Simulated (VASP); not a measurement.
# Sr3SbN (P1) in VASP: further runs, part 2 of 2

VASP 6.6.1. Earlier steps stand in the parts before.

## Step 3: Single point, r2SCAN+D3(BJ)

POSCAR reads:

```
Sr3SbN
1.0
    5.1949650000      0.0000000000      0.0000000000
    0.0000000000      5.1949650000      0.0000000000
    0.0000000000      0.0000000000      5.1949650000
Sr Sb N
3 1 1
Direct
   -0.0053797035      0.4938726490      0.5167395595
    0.4916789796     -0.0032595586      0.5159788887
    0.4912124267      0.4936663804      0.0131711519
    0.0161722137      0.0170181086     -0.0084226479
    0.5154829342      0.5167266409      0.4922439301
```

INCAR.step1 reads:

```
SYSTEM = Sr3SbN
  PREC = Accurate
  ENCUT = 520
  ISMEAR = 0
  SIGMA = 0.01
  LREAL = .FALSE.
  LASPH = .TRUE.
  NELM = 80
  NBANDS = 28
  GGA = PE
  ALGO = Normal
  EDIFF = 1E-4
  LWAVE = .TRUE.
  LCHARG = .FALSE.
```

INCAR.step2 reads:

```
SYSTEM = Sr3SbN
  PREC = Accurate
  ENCUT = 520
  EDIFF = 1E-6
  ISMEAR = 0
  SIGMA = 0.01
  LREAL = .FALSE.
  LASPH = .TRUE.
  NELM = 80
  ALGO = Normal
  ISIF = 2
  LWAVE = .FALSE.
  LCHARG = .FALSE.
  METAGGA = R2SCAN
  LMIXTAU = .TRUE.
  IVDW = 12
  VDW_S6 = 1.0
  VDW_S8 = 0.78981345
  VDW_A1 = 0.49484001
  VDW_A2 = 5.73083694
  NBANDS = 28
  ISTART = 1
```

KPOINTS reads:

```
Automatic mesh
0
G
  2 2 2
  0 0 0
```

Potentials or basis: VASP PAW PBE potentials, release 64 (Sr_sv, Sb, N).

The run is started by

```console
$ cat potpaw_PBE.64/Sr_sv/POTCAR potpaw_PBE.64/Sb/POTCAR potpaw_PBE.64/N/POTCAR > POTCAR
$ cp INCAR.step1 INCAR
$ mpirun -np 1 vasp_std > vasp.out
$ cp INCAR.step2 INCAR
$ mpirun -np 1 vasp_std > vasp.out
```

OUTCAR:

```text
SYSTEM = Sr3SbN
   PREC = Accurate
   ENCUT = 520
   EDIFF = 1E-6
   ISMEAR = 0
   LREAL = .FALSE.
   LASPH = .TRUE.
   NELM = 80
   ISIF = 2
   METAGGA = R2SCAN
   IVDW = 12
   ISTART = 1
 IVDW          = 12

 ion  position               nearest neighbor table
   1  0.995  0.494  0.517-   5 2.50   5 2.71   4 3.50   3 3.65   2 3.65   4 3.67   3 3.67   2 3.67
                             2 3.67   3 3.67   4 3.69   2 3.69   3 3.70   4 3.85
   2  0.492  0.997  0.516-   5 2.50   5 2.71   4 3.50   3 3.65   1 3.65   3 3.67   1 3.67   1 3.67
                             3 3.67   4 3.68   4 3.68   1 3.69   3 3.70   4 3.85
   3  0.491  0.494  0.013-   5 2.49   5 2.71   4 3.50   1 3.65   2 3.65   2 3.67   1 3.67   4 3.67
                             1 3.67   2 3.67   4 3.69   2 3.70   1 3.70   4 3.85
   4  0.016  0.017  0.992-   2 3.50   3 3.50   1 3.50   1 3.67   3 3.67   2 3.68   2 3.68   3 3.69
                             1 3.69   1 3.85   3 3.85   2 3.85
   5  0.515  0.517  0.492-   3 2.49   1 2.50   2 2.50   2 2.71   1 2.71   3 2.71

  LATTYP: Found a simple cubic cell.
 ALAT       =     5.1949650000

  Lattice vectors:

 A1 = (   5.1949650000,   0.0000000000,   0.0000000000)
 A2 = (   0.0000000000,   5.1949650000,   0.0000000000)
[... 169 lines left out ...]
 cond. band min:       4.2682604111   @ k =   0.0000   0.0000   0.0000
 fundamental gap:      0.7543670776
 Fermi energy:         3.5685793957

 k-point     1 :       0.0000    0.0000    0.0000
  band No.  band energies     occupation
      1     -32.8600      2.00000
      2     -32.7559      2.00000
      3     -32.7540      2.00000
      4     -14.5815      2.00000
      5     -14.5761      2.00000
      6     -14.5755      2.00000
[... 237 lines left out ...]
     27       7.4870      0.00000
     28       8.9519      0.00000

------------------------ aborting loop because EDIFF is reached ----------------------------------------

 Edisp (eV)   -0.72410

 E8    (eV) :    -0.2993

  FORCE on cell =-STRESS in cart. coord.  units (eV):
  Direction    XX          YY          ZZ          XY          YZ          ZX
  --------------------------------------------------------------------------------------
  -------------------------------------------------------------------------------------
  Total       0.05315     0.02005     0.05577     0.24631    -0.24649    -0.25713
  in kB       0.60742     0.22917     0.63736     2.81481    -2.81685    -2.93842
  external pressure =        0.49 kB  Pullay stress =        0.00 kB

 VOLUME and BASIS-vectors are now :
 -----------------------------------------------------------------------------
  energy-cutoff  :      520.00
  volume of cell :      140.20
      direct lattice vectors                 reciprocal lattice vectors
     5.194965000  0.000000000  0.000000000     0.192494078  0.000000000  0.000000000
     0.000000000  5.194965000  0.000000000     0.000000000  0.192494078  0.000000000
     0.000000000  0.000000000  5.194965000     0.000000000  0.000000000  0.192494078

 POSITION                                       TOTAL-FORCE (eV/Angst)
 -----------------------------------------------------------------------------------
      5.16702      2.56565      2.68444         0.012670     -0.007221      0.007248
      2.55426      5.17803      2.68049        -0.007566      0.012155      0.008931
      2.55183      2.56458      0.06842        -0.006975     -0.006600     -0.014523
      0.08401      0.08841      5.15121         0.002464      0.002594     -0.001742
      2.67792      2.68438      2.55719        -0.000592     -0.000927      0.000085
 -----------------------------------------------------------------------------------
    total drift:                               -0.002434     -0.000975     -0.002220

  FREE ENERGIE OF THE ION-ELECTRON SYSTEM (eV)
  ---------------------------------------------------
  free  energy   TOTEN  =       -85.9476647391 eV

  energy  without entropy=      -85.9476647391  energy(sigma->0) =      -85.94766474
```

OUTCAR.step1:

```text
SYSTEM = Sr3SbN
   PREC = Accurate
   ENCUT = 520
   ISMEAR = 0
   LREAL = .FALSE.
   LASPH = .TRUE.
[... 466 lines left out ...]
      2.55183      2.56458      0.06842        -0.041468     -0.038824      0.013061
      0.08401      0.08841      5.15121         0.065342      0.062762     -0.065842
      2.67792      2.68438      2.55719         0.030407      0.027504     -0.029770
 -----------------------------------------------------------------------------------
    total drift:                               -0.003065     -0.003042      0.003534

  FREE ENERGIE OF THE ION-ELECTRON SYSTEM (eV)
  ---------------------------------------------------
  free  energy   TOTEN  =       -21.3494622023 eV

  energy  without entropy=      -21.3494622023  energy(sigma->0) =      -21.34946220
```

OSZICAR.step1:

```text
N       E                     dE             d eps       ncg     rms          rms(c)
DAV:   1     0.250631601904E+03    0.25063E+03   -0.18541E+04   448   0.126E+03
DAV:   2    -0.381500161964E+01   -0.25445E+03   -0.24755E+03   576   0.286E+02
DAV:   3    -0.257483836747E+02   -0.21933E+02   -0.21782E+02   628   0.716E+01
DAV:   4    -0.268690173594E+02   -0.11206E+01   -0.11189E+01   684   0.150E+01
DAV:   5    -0.269043278755E+02   -0.35311E-01   -0.35307E-01   632   0.243E+00    0.296E+01
DAV:   6    -0.216234190829E+02    0.52809E+01   -0.31866E+01   500   0.185E+01    0.321E+01
DAV:   7    -0.215141544003E+02    0.10926E+00   -0.33775E+00   556   0.655E+00    0.202E+01
DAV:   8    -0.213767076246E+02    0.13745E+00   -0.10977E+00   496   0.470E+00    0.167E+00
DAV:   9    -0.213452375763E+02    0.31470E-01   -0.21141E-01   716   0.148E+00    0.912E-01
DAV:  10    -0.213501214913E+02   -0.48839E-02   -0.30190E-02   560   0.556E-01    0.487E-01
DAV:  11    -0.213493222978E+02    0.79919E-03   -0.75583E-03   564   0.282E-01    0.919E-02
DAV:  12    -0.213494397698E+02   -0.11747E-03   -0.52657E-04   520   0.930E-02    0.568E-02
DAV:  13    -0.213494622023E+02   -0.22433E-04   -0.44974E-05   308   0.381E-02
   1 F= -.21349462E+02 E0= -.21349462E+02  d E =-.245167E-32
```

It took 2 min on 1 thread of AMD EPYC 7R43 (Zen 3), shared host; peak memory 0.23 GiB.

Results:

* Free energy: -85.9477 eV
* Pressure: 0.0 GPa
* Largest force: 0.017 eV/Å
* Band gap on the k mesh: 0.75 eV
* Dispersion energy per atom: -0.145 eV

Forces on the atoms (eV/Å):
```
Sr   0.013 -0.007  0.007
Sr  -0.008  0.012  0.009
Sr  -0.007 -0.007 -0.015
Sb   0.002  0.003 -0.002
N   -0.001 -0.001  0.000
```

Levels at points of the mesh, in eV from the valence-band top:
```
           k point  band 17  band 18  band 19  band 20  band 21  band 22  band 23  band 24
(0.00, 0.00, 0.00)    -0.91    -0.17    -0.01     0.00     0.75     0.76     1.76     1.84
(0.50, 0.00, 0.00)    -1.27    -1.22    -0.52    -0.49     1.88     2.41     2.62     3.39
(0.00, 0.50, 0.00)    -1.27    -1.22    -0.53    -0.49     1.88     2.42     2.61     3.39
(0.00, 0.00, 0.50)    -1.27    -1.22    -0.52    -0.49     1.88     2.41     2.62     3.39
(0.50, 0.50, 0.00)    -1.51    -1.40    -1.39    -0.75     2.61     3.22     3.26     3.54
(0.00, 0.50, 0.50)    -1.51    -1.40    -1.39    -0.75     2.61     3.22     3.26     3.54
(0.50, 0.00, 0.50)    -1.51    -1.40    -1.39    -0.76     2.61     3.22     3.27     3.53
(0.50, 0.50, 0.50)    -2.21    -1.57    -1.57    -1.55     2.31     2.31     2.41     3.86
```

Caveat: the k points lie up to 0.60 Å⁻¹ apart; semilocal functionals underestimate gaps, and a narrow one can read as zero; the PAW data sets were made with another functional, which shifts forces and pressure a little; spin-orbit coupling is left out, which moves the levels of the heavy elements.
